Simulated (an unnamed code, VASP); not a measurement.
# NiHO2 (NiHO2 monolayer): VASP beside the unnamed code

Aim: how closely do two programs agree when they are given the same cell, functional and k mesh? The cell is taken from a series of runs on this material, whose earlier steps may have relaxed, scaled, displaced or heated it; both programs get it as it stands.

Calculated with the unnamed code; plane waves, with VASP 6.6.1 beside it; PBE, DFT+U.

### Step 1. Starting point

The cell holds 16 atoms: 4 Ni, 8 O and 4 H. Cell: a = 2.979 Å, b = 11.914 Å, c = 17.990 Å, α = 90.0°, β = 90.0°, γ = 120.0°. It derives from NiHO2. One layer cut from the bulk crystal, unrelaxed. Vacuum lies along c.

### Step 2. The unnamed code: single point, PBE, DFT+U

The unnamed code runs on its default PAW (the set named soft_2) files.

With cell and atoms fixed, the geometry can't cause a difference; cores, projectors, grids and the points listed under the comparison can.

input.yaml

```yaml
crystal:
  lattice:
    - [2.978559138, 2.89e-07, 0.0]
    - [-5.957119276, 10.318030944, 0.0]
    - [0.0, 0.0, 17.990392]
  atoms:
    - { symbol: Ni, position: [0.666667, 0.08333325, 0.472014], spin: 2.0 }
    - { symbol: Ni, position: [0.666667, 0.33333325, 0.472014], spin: 2.0 }
    - { symbol: Ni, position: [0.666667, 0.58333325, 0.472014], spin: -2.0 }
    - { symbol: Ni, position: [0.666667, 0.83333325, 0.472014], spin: -2.0 }
    - { symbol: O, position: [3.33e-07, 0.249999917, 0.416889] }
    - { symbol: O, position: [3.33e-07, 0.499999917, 0.416889] }
    - { symbol: O, position: [3.33e-07, 0.749999917, 0.416889] }
    - { symbol: O, position: [3.33e-07, 0.999999917, 0.416889] }
    - { symbol: O, position: [0.333333667, 0.166666583, 0.528454] }
    - { symbol: O, position: [0.333333667, 0.416666583, 0.528454] }
    - { symbol: O, position: [0.333333667, 0.666666583, 0.528454] }
    - { symbol: O, position: [0.333333667, 0.916666583, 0.528454] }
    - { symbol: H, position: [0.333333667, 0.166666583, 0.583111] }
    - { symbol: H, position: [0.333333667, 0.416666583, 0.583111] }
    - { symbol: H, position: [0.333333667, 0.666666583, 0.583111] }
    - { symbol: H, position: [0.333333667, 0.916666583, 0.583111] }
magnetization:
  spin_polarized: true
kpoints:
  mp_grid: { grid: [16, 4, 1] }
hamiltonian:
  xc: pbe
  hubbard:
    sites:
      - { species: Ni, l: d, u_eff: 8.94 }
      - { site: 0, l: d, u_eff: 8.94, starting_ns: [{ spin: up, occupation_matrix: ni1_major }, { spin: down, occupation_matrix: ni1_minor }] }
      - { site: 1, l: d, u_eff: 8.94, starting_ns: [{ spin: up, occupation_matrix: ni1_major }, { spin: down, occupation_matrix: ni1_minor }] }
      - { site: 2, l: d, u_eff: 8.94, starting_ns: [{ spin: up, occupation_matrix: ni1_minor }, { spin: down, occupation_matrix: ni1_major }] }
      - { site: 3, l: d, u_eff: 8.94, starting_ns: [{ spin: up, occupation_matrix: ni1_minor }, { spin: down, occupation_matrix: ni1_major }] }
    projectors: ortho-atomic
    occupation_matrices:
      ni1_major:
        matrix:
          - [0.997, 0.0, 0.0, 0.0, 0.0]
          - [0.0, 0.973, 0.0, 0.0, 0.019]
          - [0.0, 0.0, 0.973, 0.019, 0.0]
          - [0.0, 0.0, 0.019, 0.98, 0.0]
          - [0.0, 0.019, 0.0, 0.0, 0.98]
      ni1_minor:
        matrix:
          - [0.998, 0.0, 0.0, 0.0, 0.0]
          - [0.0, 0.458, 0.0, 0.0, 0.404]
          - [0.0, 0.0, 0.458, 0.404, 0.0]
          - [0.0, 0.0, 0.404, 0.696, 0.0]
          - [0.0, 0.404, 0.0, 0.0, 0.696]
scf:
  occupations: { method: fermi_dirac, width: 0.05 }
output:
  eigenvalues: true
```

Launch:

```sh
$ dft run input.yaml --threads 4 --pin off --max-ram 8192MiB --backend cpu --events-out ev --progress --plain --runs-dir out
```

Numbers of over 12 decimals in the logs are rounded to 6 here.

The log of the run:

```text
Engine: dft, aarch64-unknown-linux-gnu
Pseudopotentials: kind: paw
Pseudopotential: Ni, paw, valence charge 18, recommended cutoff 420 eV (normal), Ni.paw
Pseudopotential: O, paw, valence charge 6, recommended cutoff 420 eV (normal), O.paw
Pseudopotential: H, paw, valence charge 1, recommended cutoff 420 eV (normal), H.paw
Functional definition: PBE
  parameter kappa = 0.804
  parameter beta = 0.066725
  exchange = pbe_x(kappa = kappa, mu = beta*pi^2/3)
  correlation = pbe_c(beta = beta)
Crystal: 16 atoms, lattice volume = 552.896 Å³
Basis set: ecut = 420 eV, 10683 PW (Γ)
Bands: 82, of which v1, the nominal top of the filled ones, is band 62 counted from 1 (61 counted from 0)
Symmetry: 2 space group operations
Space group: Pm (ITA 6), of the structure as read, at distance tolerance 8.2e-5 Å
Magnetic group: BNS 6.21 (UNI 28), of the structure as read, at distance tolerance 8.2e-5 Å
k-points: 23 of 64 (time reversal used)
Non-local potential: Ni, projectors of the file, l = 0: 3, l = 1: 2, l = 2: 3, l = 3: 1
Non-local potential: O, projectors of the file, l = 0: 2, l = 1: 2, l = 2: 1
Non-local potential: H, projectors of the file, l = 0: 2, l = 1: 1
PAW form: soft (Blöchl's): semilocal exchange-correlation on the pseudo side does not see the compensation charge
PAW one-centre angular grid: Ni, 590 points (default); XC on 64 Gauss nodes
PAW one-centre angular grid: O, 110 points (default); XC on 64 Gauss nodes
PAW one-centre angular grid: H, 110 points (default); XC on 64 Gauss nodes
Initial density: superposition of atomic densities (neutral atoms: chi_scale 0, normalization atom)
Starting moments: Σ|m| = 8 μB on 4 of 16 sites
Starting magnetic order: antiferromagnet; a translation exchanges its spin sublattices: spin-degenerate at every k-point
Initial wavefunctions: pseudopotential atomic-orbital guess
Functional: x = pbe(κ = 0.804, μ = 0.219515), c = pbe(β = 0.066725)
SCF iter   1: F=—  HF=-27946.400319 eV  |F-HF|=—  |Δ(HF+E_count)|=         —  Δρ=4.47e-2 (↑4.47e-2 ↓4.47e-2)  dr2=3.14e1  dr2_m=2.28e0  M=0.000 μB ∫|m|=7.929 μB  β_m=0.30  ethr=3.10e-3  ⟨swp⟩=6.4  Hψ=7732  notcnv=0  defer=153
preconditioner: auto → none  [metal: Δε(μ)=0.025 eV  Ē_g=14.710 eV  σ=0.050 eV  W_gap=0.13  n_scr=68 (ndim 8)  ℏωp=15.1 eV  f_vac=0.697  D(μ)=9.55/eV (n_scr^D=42)  sad-step TF]
SCF iter   2: F=—  HF=-27942.505014 eV  |F-HF|=—  |Δ(HF+E_count)|=    3.90e0  Δρ=2.56e-2 (↑2.56e-2 ↓2.56e-2)  dr2=9.82e0  dr2_m=1.18e0  M=0.000 μB ∫|m|=8.106 μB  β_m=0.30  ethr=3.10e-3  ⟨swp⟩=2.3  Hψ=3400  notcnv=0  defer=311
SCF iter   3: F=—  HF=-27940.654073 eV  |F-HF|=—  |Δ(HF+E_count)|=    1.85e0  Δρ=1.74e-2 (↑1.74e-2 ↓1.74e-2)  dr2=2.96e0  dr2_m=6.68e-1  M=0.000 μB ∫|m|=8.234 μB  β_m=0.30  ethr=3.10e-3  ⟨swp⟩=3.3  Hψ=3610  notcnv=0  defer=262
SCF iter   4: F=—  HF=-27941.697535 eV  |F-HF|=—  |Δ(HF+E_count)|=    1.04e0  Δρ=2.95e-2 (↑2.95e-2 ↓2.95e-2)  dr2=1.57e1  dr2_m=1.79e0  M=0.000 μB ∫|m|=8.978 μB  β_m=1.00  ethr=2.39e-3  ⟨swp⟩=2.8  Hψ=2825  notcnv=0  defer=262
SCF iter   5: F=—  HF=-27940.477637 eV  |F-HF|=—  |Δ(HF+E_count)|=    1.22e0  Δρ=1.02e-2 (↑1.02e-2 ↓1.02e-2)  dr2=1.22e0  dr2_m=1.89e-1  M=0.000 μB ∫|m|=8.811 μB  β_m=0.30  ethr=2.39e-3  ⟨swp⟩=2.3  Hψ=3348  notcnv=0  defer=252
SCF iter   6: F=—  HF=-27940.886015 eV  |F-HF|=—  |Δ(HF+E_count)|=   4.08e-1  Δρ=2.04e-2 (↑2.04e-2 ↓2.04e-2)  dr2=5.45e0  dr2_m=1.26e0  M=0.000 μB ∫|m|=8.566 μB  β_m=0.30  ethr=9.81e-4  ⟨swp⟩=2.3  Hψ=2044  notcnv=0  defer=252
SCF iter   7: F=—  HF=-27940.890113 eV  |F-HF|=—  |Δ(HF+E_count)|=   4.10e-3  Δρ=1.06e-2 (↑1.06e-2 ↓1.06e-2)  dr2=1.17e0  dr2_m=3.71e-1  M=0.000 μB ∫|m|=8.618 μB  β_m=0.30  ethr=9.81e-4  ⟨swp⟩=2.3  Hψ=2466  notcnv=0  defer=252
SCF iter   8: F=—  HF=-27940.902573 eV  |F-HF|=—  |Δ(HF+E_count)|=   1.25e-2  Δρ=3.94e-3 (↑3.94e-3 ↓3.94e-3)  dr2=3.87e-2  dr2_m=5.45e-2  M=0.000 μB ∫|m|=8.730 μB  β_m=0.30  ethr=9.43e-4  ⟨swp⟩=2.1  Hψ=1805  notcnv=0  defer=252
SCF iter   9: F=—  HF=-27940.960509 eV  |F-HF|=—  |Δ(HF+E_count)|=   5.79e-2  Δρ=6.27e-3 (↑6.27e-3 ↓6.27e-3)  dr2=4.79e-1  dr2_m=1.16e-1  M=0.000 μB ∫|m|=8.695 μB  β_m=0.30  ethr=3.12e-5  ⟨swp⟩=2.0  Hψ=3089  notcnv=0  defer=252
SCF iter  10: F=—  HF=-27940.991160 eV  |F-HF|=—  |Δ(HF+E_count)|=   3.07e-2  Δρ=6.26e-3 (↑6.26e-3 ↓6.26e-3)  dr2=7.08e-1  dr2_m=4.82e-2  M=0.000 μB ∫|m|=8.860 μB  β_m=0.30  ethr=3.12e-5  ⟨swp⟩=2.7  Hψ=2923  notcnv=0  defer=252
[...]
SCF iter  28: F=—  HF=-27940.981052 eV  |F-HF|=—  |Δ(HF+E_count)|=   4.02e-6  Δρ=2.12e-5 (↑2.12e-5 ↓2.12e-5)  dr2=3.68e-6  dr2_m=9.89e-7  M=0.000 μB ∫|m|=8.940 μB  β_m=0.67  ethr=8.31e-10  ⟨swp⟩=3.0  Hψ=3393  notcnv=0  defer=248
SCF iter  29: F=—  HF=-27940.981057 eV  |F-HF|=—  |Δ(HF+E_count)|=   4.78e-6  Δρ=3.26e-5 (↑3.26e-5 ↓3.26e-5)  dr2=2.14e-5  dr2_m=1.53e-6  M=0.000 μB ∫|m|=8.940 μB  β_m=0.55  ethr=8.31e-10  ⟨swp⟩=3.0  Hψ=3782  notcnv=0  defer=248  recentre
SCF iter  30: F=—  HF=-27940.981063 eV  |F-HF|=—  |Δ(HF+E_count)|=   6.00e-6  Δρ=7.60e-5 (↑7.60e-5 ↓7.60e-5)  dr2=1.24e-4  dr2_m=1.05e-5  M=0.000 μB ∫|m|=8.939 μB  β_m=0.34  ethr=8.31e-10  ⟨swp⟩=3.0  Hψ=3600  notcnv=0  defer=248
SCF iter  31: F=—  HF=-27940.981059 eV  |F-HF|=—  |Δ(HF+E_count)|=   3.72e-6  Δρ=1.57e-5 (↑1.57e-5 ↓1.57e-5)  dr2=2.06e-6  dr2_m=7.82e-7  M=0.000 μB ∫|m|=8.940 μB  β_m=0.42  ethr=8.31e-10  ⟨swp⟩=3.0  Hψ=3800  notcnv=0  defer=248
SCF iter  32: F=—  HF=-27940.981060 eV  |F-HF|=—  |Δ(HF+E_count)|=   8.56e-7  Δρ=9.28e-6 (↑9.28e-6 ↓9.28e-6)  dr2=1.38e-7  dr2_m=3.53e-7  M=0.000 μB ∫|m|=8.940 μB  β_m=0.71  ethr=8.31e-10  ⟨swp⟩=2.0  Hψ=2631  notcnv=0  defer=248
SCF iter  33: F=—  HF=-27940.981062 eV  |F-HF|=—  |Δ(HF+E_count)|=   2.01e-6  Δρ=1.81e-5 (↑1.81e-5 ↓1.81e-5)  dr2=5.22e-6  dr2_m=7.57e-7  M=0.000 μB ∫|m|=8.941 μB  β_m=0.66  ethr=8.06e-11  ⟨swp⟩=19.0  Hψ=10338  notcnv=0  recentre
SCF iter  34: F=—  HF=-27940.981063 eV  |F-HF|=—  |Δ(HF+E_count)|=   8.10e-7  Δρ=1.06e-5 (↑1.06e-5 ↓1.06e-5)  dr2=3.56e-6  dr2_m=1.02e-7  M=0.000 μB ∫|m|=8.941 μB  β_m=0.48  ethr=1.12e-10  ⟨swp⟩=3.0  Hψ=3969  notcnv=0
SCF iter  35: F=—  HF=-27940.981063 eV  |F-HF|=—  |Δ(HF+E_count)|=   2.02e-7  Δρ=5.75e-6 (↑5.75e-6 ↓5.75e-6)  dr2=4.62e-7  dr2_m=4.84e-8  M=0.000 μB ∫|m|=8.940 μB  β_m=0.41  ethr=1.12e-10  ⟨swp⟩=3.0  Hψ=3824  notcnv=0
SCF iter  36: F=—  HF=-27940.981063 eV  |F-HF|=—  |Δ(HF+E_count)|=   1.34e-8  Δρ=3.19e-6 (↑3.19e-6 ↓3.19e-6)  dr2=1.23e-7  dr2_m=2.37e-8  M=0.000 μB ∫|m|=8.940 μB  β_m=0.39  ethr=1.12e-10  ⟨swp⟩=2.3  Hψ=3067  notcnv=0
SCF iter  37: F=-27940.981063 eV  HF=-27940.981063 eV  |F-HF|=3.72e-8  |Δ(HF+E_count)|=   4.96e-8  Δρ=2.94e-6 (↑2.94e-6 ↓2.94e-6)  dr2=8.15e-8  dr2_m=2.46e-8  M=0.000 μB ∫|m|=8.940 μB  ethr=8.06e-11  ⟨swp⟩=3.0  Hψ=3722  notcnv=0
SCF 1 converged in 37 iterations: F = -27940.981063 eV  dr2 = 8.15e-8
  greatest PAW one-centre occupation: 1.002 electrons in one spin orbital (limit 2), on the Ni atom at site 3 (counted from 0), in its partial waves of l = 1
SCF converged after 37 iterations
Magnetization: 0.0000 μB (62.0000 up, 62.0000 down)
Absolute magnetization: 8.9482 μB (∫|ρ↑−ρ↓|, with the PAW one-centre terms)
Spin contamination: 4.2042 ħ² per cell (⟨S²⟩ above its minimum at these occupations)
Per-site moments (μB) at R_I (Å): [(1.542433, 0.818870), (1.594047, 0.818870), (-1.542433, 0.818870), (-1.594047, 0.818870), (-0.570669, 0.818870), (0.329774, 0.818870), (0.570669, 0.818870), (-0.329774, 0.818870), (0.00269949, 0.405612), (0.00679894, 0.405612), (-0.00269949, 0.405612), (-0.00679894, 0.405612), (0.00282879, 0.405612), (0.00120946, 0.405612), (-0.00282879, 0.405612), (-0.00120946, 0.405612)]
Free energy (F): -27940.981063 eV
Harris-Foulkes:  -27940.981063 eV  (|F-HF|=3.72e-8)
Internal energy: -27940.892836 eV  (E = F + TS)
E sigma→0 (E₀):  -27940.936950 eV
Entropy (-TS):   -0.088226 eV (-5.514 meV/atom)
Fermi energy:    -2.218933 eV
--- Per-component energies (eV) ---
  E_band       = -3283.734853
  E_kinetic    = 2543.528380
  E_local      = -115694.128123  (includes V_loc(G=0)·N_el)
  E_nonlocal   = 2941.262376
  E_hartree    = 55317.269713
  E_xc         = -950.872056
  E_vxc        = -1217.307219  (∫ρ·V_xc dr)
  E_hubbard    = 6.646442  (on-site DFT+U / exact-exchange correction)
  E_vhub       = -133.502754  (the Hubbard potential's part of the band-sum identity)
  E_paw        = -7772.423386  (= ΣΔE_a)
  E_vpaw       = -2358.140687  (= ΣTr[D̂ρ^β])
  E_aug_tail   = 0.017073  (compensation charges beyond the density's cutoff)
  E_ewald      = 35667.806744
  E_smearing   = -0.088226  (= −TS)
  E_closure    = -0.000000  (closes the sum)
  Σ components = -27940.981063   (vs F -27940.981063, Δ=0.00e0)
--- Specified on-site occupations, and those of the state reported ---
  electrons in the specified blocks: 32.8360 specified, 32.8402 found
  site 2 (l=d) ↓: largest change of an orbital's occupation 0.0151; electrons 4.9030 specified, 4.8902 found; spectral distance 0.0146
  site 0 (l=d) ↑: largest change of an orbital's occupation 0.0151; electrons 4.9030 specified, 4.8902 found; spectral distance 0.0146
  site 1 (l=d) ↑: largest change of an orbital's occupation 0.0109; electrons 4.9030 specified, 4.9160 found; spectral distance 0.0096
  site 3 (l=d) ↓: largest change of an orbital's occupation 0.0109; electrons 4.9030 specified, 4.9160 found; spectral distance 0.0096
  site 2 (l=d) ↑: largest change of an orbital's occupation 0.0082; electrons 3.3060 specified, 3.3152 found; spectral distance 0.0094
  site 0 (l=d) ↓: largest change of an orbital's occupation 0.0082; electrons 3.3060 specified, 3.3152 found; spectral distance 0.0094
  site 3 (l=d) ↑: largest change of an orbital's occupation 0.0060; electrons 3.3060 specified, 3.2988 found; spectral distance 0.0076
  site 1 (l=d) ↓: largest change of an orbital's occupation 0.0060; electrons 3.3060 specified, 3.2988 found; spectral distance 0.0076
--- Band table (eV; the first three rows and the last of 46) ---
  k-point 0 ↑: bands = [... 58 lower, -3.3264, -3.1040, -2.5066, -2.1208, -1.7777, -1.6163, -0.3198, 0.9106, ... 16 higher]
  k-point 1 ↑: bands = [... 58 lower, -3.3373, -3.1075, -2.4903, -2.1410, -1.7755, -1.6185, -0.2296, 0.4195, ... 16 higher]
  k-point 2 ↑: bands = [... 58 lower, -3.3439, -3.1131, -2.4707, -2.1634, -1.7732, -1.6208, 0.0040, 0.0484, ... 16 higher]
  k-point 22 ↓: bands = [... 58 lower, -3.5997, -3.4710, -2.5070, -2.3372, -2.1645, -2.1276, 2.0103, 2.0338, ... 16 higher]
Occupation matrices written to <dir>
```

Elapsed: 65 s, on 4 threads of Arm Neoverse V2, shared host; peak memory 2.1 GiB.

(Part 1 of 2 ends here.)

[Lines on the potential files, build, host, timing and source positions are cut from VASP's logs without a mark.]

[Logs are printed without paths, hosts, clocks, repeated set-up lines and the standing remarks that a program may print on its own settings, such as how far it seeks lower states.]

[Hosts, paths, dates, database ids (printed as entryN), source tags and the programs' standing remarks are cut or masked in the printed files.]

[VASP runs that did not converge can be left out without a line of their own.]
